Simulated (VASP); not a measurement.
# CaSb2 with r2SCAN: from relaxation to properties

How well does r2SCAN reproduce what experiment finds for CaSb2? The cell is relaxed first, and properties follow on it. The steps: relaxing cell and atoms (r2SCAN), density, ELF and potential (r2SCAN), band structure (r2SCAN), density of states (r2SCAN), zone-centre phonons (r2SCAN), bands along the symmetry lines (r2SCAN + SOC) and total energy, forces and stress (r2SCAN), changed input. The start is a computed cell from the Materials Project.

Program: VASP 6.6.1. Level of theory: r2SCAN; plane waves and PAW (Ca_sv, Sb), in the first sound run; inputs show where later runs differ. Results are calculated unless marked as measured.

**What experiment says.**

For CaSb2, monoclinic (crushed Sb-flux-grown crystals, 300 K), “Superconductivity and Quantum Oscillations in Single Crystals of the Compensated Semimetal CaSb2” (2021, arxiv:2106.06175) gives, by powder XRD: lattice constant a 4.7404 Å [measurement temperature not stated, presumably room temperature]; lattice constant b 4.1796 Å [measurement temperature not stated, presumably room temperature]; lattice constant c 9.0712 Å [measurement temperature not stated, presumably room temperature].

## Step 1: Starting point

Before any relaxation, the start is as follows. The structure is monoclinic, space group P2_1/m (No. 11). The conventional cell has a = 4.697 Å, b = 4.271 Å, c = 9.001 Å, α = 90.00°, β = 103.03°, γ = 90.00°. Ca has 8 Sb at 3.28 to 3.46 Å nearest. Sb has 4 Sb at 2.91 to 3.49 Å and 4 Ca at 3.30 to 3.46 Å nearest. Nearest to Sb lie 2 Sb at 2.96 Å and 4 Ca at 3.28 Å. Farther neighbours are not listed.

Coordinates:

```xyz
6
Lattice="4.6967 0.0000 0.0000 0.0000 4.2708 0.0000 -2.0293 0.0000 8.7693" Properties=species:S:1:pos:R:3 pbc="T T T"
Ca    1.3383    1.0677    2.5237
Ca    1.3291    3.2031    6.2457
Sb    3.7197    1.0677    0.1708
Sb   -1.0523    3.2031    8.5985
Sb   -1.0172    1.0677    5.4104
Sb    3.6847    3.2031    3.3589
```

## Step 2: Relaxing cell and atoms (r2SCAN)

Properties are meant for the cell that this level of theory prefers, so cell and atoms are relaxed first (ISIF = 3) until forces and stress are small; EDIFFG sets the threshold. r2SCAN adds the kinetic-energy density, costs more than a GGA and is run with LASPH.

INCAR

```
SYSTEM = CaSb2
PREC = Accurate
ENCUT = 400
EDIFF = 1E-06
NELM = 100
ISMEAR = 0
SIGMA = 0.05
LREAL = .FALSE.
ALGO = Normal
METAGGA = R2SCAN
LASPH = .TRUE.
NBANDS = 26
LORBIT = 11
LWAVE = .FALSE.
LCHARG = .FALSE.
KPAR = 4
IBRION = 2
NSW = 60
ISIF = 3
EDIFFG = -0.01
```

POSCAR

```
CaSb2
1.0
    4.6967320623      0.0000000000      0.0000000000
    0.0000000000      4.2708039100      0.0000000000
   -2.0292980619      0.0000000000      8.7693030101
Ca Sb
2 4
Direct
    0.4092876500      0.2500000000      0.2877824600
    0.5907123500      0.7500000000      0.7122175400
    0.8003916700      0.2500000000      0.0194731400
    0.1996083300      0.7500000000      0.9805268600
    0.0499896000      0.2500000000      0.6169717100
    0.9500104000      0.7500000000      0.3830282900
```

KPOINTS

```
Automatic mesh
0
Gamma
5 5 3
0 0 0
```

The projector-augmented-wave data sets are Ca_sv and Sb (PBE family, release 64).

On the command line:

```console
> mpirun -np 4 vasp_std
```

Output:

```text
[banner, memory and clock lines left out]
running    4 mpi-ranks, on    1 nodes
 distrk:  each k-point on    1 cores,    4 groups
 distr:  one band on    1 cores,    1 groups

 POSCAR found type information on POSCAR CaSb
 POSCAR found :  2 types and       6 ions
|                                                                             |
|               ----> ADVICE to this user running VASP <----                  |
|                                                                             |
|     You enforced a specific xc type in the INCAR file but a different       |
|     [... a line on the potential file left out ...]
|     I HOPE YOU KNOW WHAT YOU ARE DOING!                                     |
|                                                                             |

 LDA part: xc-table for (None), standard interpolation
 POSCAR, INCAR and KPOINTS ok, starting setup
 FFT: planning ... GRIDC
 FFT: planning ... GRID_SOFT
 FFT: planning ... GRID
 WAVECAR not read
 entering main loop
       N       E                     dE             d eps       ncg     rms          rms(c)
DAV:   1     0.170884312009E+03    0.17088E+03   -0.15416E+04  1248   0.113E+03
DAV:   2    -0.104740653663E+03   -0.27562E+03   -0.27189E+03  1384   0.313E+02
DAV:   3    -0.125543672676E+03   -0.20803E+02   -0.20586E+02  2066   0.686E+01
DAV:   4    -0.127185591884E+03   -0.16419E+01   -0.16315E+01  2056   0.159E+01
DAV:   5    -0.127259169964E+03   -0.73578E-01   -0.73560E-01  1856   0.296E+00    0.529E+00
DAV:   6    -0.121010906149E+03    0.62483E+01   -0.56665E+00  2016   0.118E+01    0.451E+00
DAV:   7    -0.121106126388E+03   -0.95220E-01   -0.39448E-01  1824   0.320E+00    0.274E+00
DAV:   8    -0.121135194926E+03   -0.29069E-01   -0.11941E-01  1938   0.225E+00    0.303E-01
DAV:   9    -0.121135503584E+03   -0.30866E-03   -0.56391E-03  1736   0.443E-01    0.995E-02
DAV:  10    -0.121135612379E+03   -0.10879E-03   -0.68494E-04  2124   0.119E-01    0.396E-02
DAV:  11    -0.121135649014E+03   -0.36635E-04   -0.93175E-05  2096   0.505E-02    0.192E-02
DAV:  12    -0.121135652385E+03   -0.33711E-05   -0.24994E-05  1726   0.314E-02    0.421E-03
DAV:  13    -0.121135653673E+03   -0.12887E-05   -0.16620E-06  1224   0.967E-03    0.220E-03
DAV:  14    -0.121135654076E+03   -0.40250E-06   -0.31782E-07   846   0.394E-03
   1 F= -.12113565E+03 E0= -.12113477E+03  d E =-.121136E+03
 curvature:   0.00 expect dE= 0.000E+00 dE for cont linesearch  0.000E+00
 trial: gam= 0.00000 g(F)=  0.460E-03 g(S)=  0.546E-03 ort = 0.000E+00 (trialstep = 0.100E+01)
 search vector abs. value=  0.101E-02
 bond charge predicted
       N       E                     dE             d eps       ncg     rms          rms(c)
DAV:   1    -0.121136813301E+03   -0.11596E-02   -0.44699E-02  1388   0.138E+00    0.131E-01
DAV:   2    -0.121136547484E+03    0.26582E-03   -0.14362E-03  1702   0.247E-01    0.794E-02
DAV:   3    -0.121136428243E+03    0.11924E-03   -0.35407E-04  1590   0.133E-01    0.101E-02
DAV:   4    -0.121136436036E+03   -0.77933E-05   -0.41174E-05  2056   0.326E-02    0.114E-02
DAV:   5    -0.121136438374E+03   -0.23379E-05   -0.15359E-06  1304   0.819E-03    0.692E-03
DAV:   6    -0.121136442626E+03   -0.42517E-05   -0.15460E-06  1160   0.917E-03    0.822E-04
DAV:   7    -0.121136443092E+03   -0.46634E-06   -0.18516E-07   774   0.344E-03
   2 F= -.12113644E+03 E0= -.12113554E+03  d E =-.789016E-03
[... from here on, the cycles between the ionic steps are left out ...]
   3 F= -.12113677E+03 E0= -.12113587E+03  d E =-.111612E-02
   4 F= -.12113678E+03 E0= -.12113588E+03  d E =-.112688E-02
   5 F= -.12113707E+03 E0= -.12113620E+03  d E =-.291360E-03
   6 F= -.12113707E+03 E0= -.12113620E+03  d E =-.291907E-03
   7 F= -.12113721E+03 E0= -.12113634E+03  d E =-.135342E-03
   8 F= -.12113732E+03 E0= -.12113646E+03  d E =-.249766E-03
   9 F= -.12113744E+03 E0= -.12113656E+03  d E =-.113598E-03
  10 F= -.12113771E+03 E0= -.12113678E+03  d E =-.390852E-03
  11 F= -.12113794E+03 E0= -.12113690E+03  d E =-.618845E-03
  12 F= -.12113807E+03 E0= -.12113700E+03  d E =-.125208E-03
  13 F= -.12113848E+03 E0= -.12113737E+03  d E =-.534774E-03
  14 F= -.12113946E+03 E0= -.12113840E+03  d E =-.152125E-02
  15 F= -.12114187E+03 E0= -.12114123E+03  d E =-.392750E-02
  16 F= -.12114075E+03 E0= -.12114019E+03  d E =-.280400E-02
  17 F= -.12114281E+03 E0= -.12114222E+03  d E =-.487029E-02
  18 F= -.12114285E+03 E0= -.12114225E+03  d E =-.490449E-02
  19 F= -.12114299E+03 E0= -.12114241E+03  d E =-.148289E-03
  20 F= -.12114332E+03 E0= -.12114274E+03  d E =-.469192E-03
  21 F= -.12114333E+03 E0= -.12114277E+03  d E =-.484481E-03
  22 F= -.12114343E+03 E0= -.12114286E+03  d E =-.586508E-03
  23 F= -.12114383E+03 E0= -.12114326E+03  d E =-.394964E-03
  24 F= -.12114493E+03 E0= -.12114436E+03  d E =-.149389E-02
  25 F= -.12114672E+03 E0= -.12114615E+03  d E =-.329141E-02
  26 F= -.12114871E+03 E0= -.12114810E+03  d E =-.527956E-02
  27 F= -.12114891E+03 E0= -.12114827E+03  d E =-.547329E-02
  28 F= -.12115000E+03 E0= -.12114936E+03  d E =-.109713E-02
  29 F= -.12115193E+03 E0= -.12115130E+03  d E =-.302019E-02
  30 F= -.12115213E+03 E0= -.12115156E+03  d E =-.322454E-02
  31 F= -.12115332E+03 E0= -.12115282E+03  d E =-.118782E-02
  32 F= -.12115451E+03 E0= -.12115420E+03  d E =-.238460E-02
  33 F= -.12115455E+03 E0= -.12115428E+03  d E =-.242397E-02
  34 F= -.12115526E+03 E0= -.12115509E+03  d E =-.708819E-03
  35 F= -.12115573E+03 E0= -.12115565E+03  d E =-.117423E-02
  36 F= -.12115574E+03 E0= -.12115567E+03  d E =-.118301E-02
  37 F= -.12115626E+03 E0= -.12115621E+03  d E =-.523899E-03
  38 F= -.12115673E+03 E0= -.12115669E+03  d E =-.988932E-03
  39 F= -.12115704E+03 E0= -.12115701E+03  d E =-.313390E-03
  40 F= -.12115748E+03 E0= -.12115743E+03  d E =-.756773E-03
  41 F= -.12115749E+03 E0= -.12115744E+03  d E =-.760357E-03
  42 F= -.12115762E+03 E0= -.12115757E+03  d E =-.130590E-03
  43 F= -.12115783E+03 E0= -.12115779E+03  d E =-.345867E-03
 curvature:  -2.32 expect dE=-0.718E-04 dE for cont linesearch -0.152E-04
 ZBRENT: extrapolating
 opt :   2.8268  next Energy=  -121.157849 (dE=-0.363E-03)
 bond charge predicted
       N       E                     dE             d eps       ncg     rms          rms(c)
DAV:   1    -0.121157841192E+03   -0.85049E-05   -0.14395E-02  1248   0.810E-01    0.462E-02
DAV:   2    -0.121157855756E+03   -0.14565E-04   -0.48778E-04  1602   0.159E-01    0.244E-02
DAV:   3    -0.121157848753E+03    0.70030E-05   -0.25195E-05  1930   0.322E-02    0.691E-03
DAV:   4    -0.121157848492E+03    0.26121E-06   -0.29667E-06  1346   0.109E-02
  44 F= -.12115785E+03 E0= -.12115781E+03  d E =-.361922E-03
 curvature:  -2.55 expect dE=-0.747E-04 dE for cont linesearch -0.386E-07
 trial: gam= 0.11832 g(F)=  0.149E-04 g(S)=  0.144E-04 ort =-0.265E-05 (trialstep = 0.101E+01)
 search vector abs. value=  0.351E-04
 reached required accuracy - stopping structural energy minimisation
```

Elapsed: 29 min, on 4 MPI ranks of AMD EPYC 7R43, shared host; peak memory 1 GiB.

Lines that name or quote the potential files are left out of all logs, and their timing lines are given in words.

Parts of OUTCAR (step 2):

```text
ion  position               nearest neighbor table
   1  0.409  0.250  0.288-   6 3.28   6 3.28   6 3.28   6 3.28   3 3.30   3 3.35   4 3.46   4 3.46

  LATTYP: Found a simple monoclinic cell.
 ALAT       =     4.6967320623
 B/A-ratio  =     0.9093139343
 C/A-ratio  =     1.9164474679
 COS(beta)  =    -0.2254515035

 Subroutine GETGRP returns: Found  4 space group operations
 (whereof  2 operations were pure point group operations)

The static configuration has the point symmetry S_2 .
 The point group associated with its full space group is C_2h.

 Found     24 irreducible k-points:

   k-points           NKPTS =     24   k-points in BZ     NKDIM =     24   number of bands    NBANDS=     26

   dimension x,y,z NGX =    32 NGY =   28 NGZ =   60
   dimension x,y,z NGXF=    64 NGYF=   56 NGZF=  120

   ENCUT  =  400.0 eV  29.40 Ry    5.42 a.u.   7.66  6.96 14.68*2*pi/ulx,y,z

   NELECT =      40.0000    total number of electrons

 k-points in reciprocal lattice and weights: Automatic mesh
   0.00000000  0.00000000  0.00000000       0.013
   0.20000000  0.00000000  0.00000000       0.027
   0.40000000  0.00000000  0.00000000       0.027
   0.00000000  0.20000000  0.00000000       0.027
   0.20000000  0.20000000  0.00000000       0.053
   0.40000000  0.20000000  0.00000000       0.053
   0.00000000  0.40000000  0.00000000       0.027
   0.20000000  0.40000000  0.00000000       0.053
   0.40000000  0.40000000  0.00000000       0.053
[...]
-0.40000000  0.40000000  0.33333333       0.053
  -0.20000000  0.40000000  0.33333333       0.053

 average (electrostatic) potential at core
       1 -48.2333       2 -48.2333       3 -91.6885       4 -91.6885       5 -91.6270
       6 -91.6270

 E-fermi :   6.3297

 k-point     1 :       0.0000    0.0000    0.0000
  band No.  band energies     occupation
    ...
     16       3.5902      2.00000
     17       3.6188      2.00000
     18       3.7989      2.00000
     19       5.4637      2.00000
     20       6.2328      1.99386
     21       6.6688      0.00000
     22       7.3385      0.00000
     23       7.3494      0.00000
     24       8.1533      0.00000
     25       8.6075      0.00000
    ...

 k-point     2 :       0.2000    0.0000    0.0000
  band No.  band energies     occupation
    ...
     16       3.6381      2.00000
     17       3.8957      2.00000
     18       3.9263      2.00000
     19       5.0508      2.00000
     20       6.0725      2.00000
     21       6.7409      0.00000
     22       6.8678      0.00000
     23       7.6773      0.00000
     24       8.2554      0.00000
     25       8.6711      0.00000
    ...

 k-point     3 :       0.4000    0.0000    0.0000
  band No.  band energies     occupation
    ...
     17       3.9709      2.00000
     18       4.3058      2.00000
     19       5.2399      2.00000
     20       6.2016      1.99971
     21       6.2406      1.98824
     22       6.7777      0.00000
     23       7.2911      0.00000
     24       7.5174      0.00000
     25       8.8472      0.00000
     26       9.1643      0.00000

  Total        0.0270243     -0.0119703      0.0117136      0.0000000      0.0000000      0.0196927
  in kB        0.2451214     -0.1085752      0.1062468      0.0000000      0.0000000      0.1786204
  external PRESSURE =       0.0809310 kB  Pullay stress =       0.0000000 kB

  energy-cutoff  :      400.00
  volume of cell :      176.64
      direct lattice vectors                 reciprocal lattice vectors
     4.741683777  0.000000000 -0.126346993     0.212367478  0.000000000  0.055240144
     0.000000000  4.266320645  0.000000000     0.000000000  0.234394009  0.000000000
    -2.287099710  0.000000000  8.792620121     0.003051649  0.000000000  0.114525524

 POSITION                                       TOTAL-FORCE (eV/Angst)
 -----------------------------------------------------------------------------------
      1.43472      1.06658      2.46922         0.003348     -0.000000     -0.002449
      1.01986      3.19974      6.19706        -0.003348      0.000000      0.002449
      3.78360      1.06658      0.09417        -0.005661      0.000000      0.005905
     -1.32901      3.19974      8.57211         0.005661      0.000000     -0.005905
     -1.33117      1.06658      5.40897        -0.000628      0.000000     -0.008380
      3.78575      3.19974      3.25731         0.000628     -0.000000      0.008380
 -----------------------------------------------------------------------------------
    total drift:                                0.000000     -0.000000      0.000000

  FREE ENERGIE OF THE ION-ELECTRON SYSTEM (eV)
  ---------------------------------------------------
  free  energy   TOTEN  =      -121.1578484919 eV

  energy  without entropy=     -121.1577646894  energy(sigma->0) =     -121.15780659

 reached required accuracy - stopping structural energy minimisation

 total charge
# of ion       s       p       d       tot
------------------------------------------
    1        2.024   5.841   0.243   8.108
    2        2.024   5.841   0.243   8.108
    3        1.164   1.235   0.028   2.427
    4        1.164   1.235   0.028   2.427
    5        1.156   1.268   0.025   2.449
    6        1.156   1.268   0.025   2.449
--------------------------------------------------
tot          8.688  16.689   0.591  25.968

[... 3 further parts left out ...]
```

CONTCAR:

```
CaSb2
   1.00000000000000
     4.7416837771032405    0.0000000000000000   -0.1263469933262285
     0.0000000000000000    4.2663206451674442    0.0000000000000000
    -2.2870997099580466    0.0000000000000000    8.7926201212959558
  Ca              Sb
     2     4
Direct
     0.4410885557108986    0.2500000000000000    0.2871665724157452
     0.5589114442891016    0.7500000000000000    0.7128334275842546
     0.8087143576006552    0.2500000000000000    0.0223305380210190
     0.1912856423993448    0.7500000000000000    0.9776694619789807
     0.0160952902159437    0.2500000000000000    0.6154024183559033
     0.9839047097840561    0.7500000000000000    0.3845975816440969
```

The k-mesh is coarse for a metal. The PAW data sets were made with PBE, which is usual practice but a small mismatch for other functionals. The run keeps the 4 symmetry operations of its start, so it cannot find a distortion of lower symmetry.

The steps of the relaxation (22 of 44):

```csv
step,energy less that of the first step (eV),largest force (eV/Å),pressure (GPa),volume (Å³)
1,0.0000,0.0527,-0.04,175.90
3,-0.0011,0.0225,0.09,175.57
5,-0.0014,0.0203,-0.04,176.05
7,-0.0016,0.0169,-0.02,175.98
9,-0.0018,0.0303,0.00,175.88
11,-0.0023,0.0281,0.00,175.67
13,-0.0028,0.0326,0.00,175.58
15,-0.0062,0.0947,-0.01,175.19
17,-0.0072,0.1120,-0.01,175.00
19,-0.0073,0.1173,-0.01,174.92
21,-0.0077,0.1254,0.03,174.67
24,-0.0093,0.1107,0.05,174.77
26,-0.0131,0.0681,0.20,174.82
28,-0.0143,0.0709,0.16,175.23
30,-0.0165,0.0673,-0.20,176.94
32,-0.0189,0.0488,-0.04,176.66
34,-0.0196,0.0374,0.01,176.50
36,-0.0201,0.0442,0.05,176.31
38,-0.0211,0.0515,-0.14,176.96
40,-0.0218,0.0260,0.02,176.51
42,-0.0220,0.0226,0.02,176.52
44,-0.0222,0.0084,0.01,176.64
```

```csv
cell as run,before,after,change
a (Å),4.697,4.743,+1.0 %
b (Å),4.271,4.266,-0.1 %
c (Å),9.001,9.085,+0.9 %
β (°),103.03,106.11,+3.0 %
volume (Å³/atom),29.32,29.44,+0.4 %
```

The atoms that moved most (Å, as changes of fractional coordinates times the final cell):

```csv
atom,dx,dy,dz,length
Sb5,-0.157,0.000,-0.010,0.157
Sb6,0.157,0.000,0.010,0.157
Ca1,0.152,0.000,-0.009,0.152
Ca2,-0.152,0.000,0.009,0.152
Sb4,-0.033,0.000,-0.024,0.041
Sb3,0.033,0.000,0.024,0.041
```

The relaxed structure:

```
Ca Sb
1.0
     4.74168    0.00000   -0.12635
     0.00000    4.26632    0.00000
    -2.28710    0.00000    8.79262
Ca Sb
2 4
Cartesian
  1.4347 1.0666 2.4692
  1.0199 3.1997 6.1971
  3.7836 1.0666 0.0942
  -1.3290 3.1997 8.5721
  -1.3312 1.0666 5.4090
  3.7858 3.1997 3.2573
```

Numbers from this step:

| Item | Value |
| --- | --- |
| electrons | 40 |
| bands | 26 |
| irreducible k-points | 24 |
| symmetry operations | 4 |
| free energy (TOTEN) | -121.1578 eV |
| Fermi energy | 6.330 eV |
| pressure | 0.008093 GPa |
| metallic | yes |
| SCF cycles over all ionic steps | 271 |

It ends with a largest force of 0.008 eV/Å and a pressure of 0.01 GPa.

(Part 1 of 5 ends here.)

[Lines on the potential files, build, host, timing and source positions are cut from VASP's logs without a mark.]

[Logs are printed without paths, hosts, clocks, repeated set-up lines and the standing remarks that a program may print on its own settings, such as how far it seeks lower states.]

[Hosts, paths, dates, database ids (printed as entryN), source tags and the programs' standing remarks are cut or masked in the printed files.]

[A measured line is paired with the nearest computed mode of its activity, which favours agreement.]

[In band tables of VASP the shares of atoms and orbitals are scaled to a sum of 1 inside the atoms' spheres.]
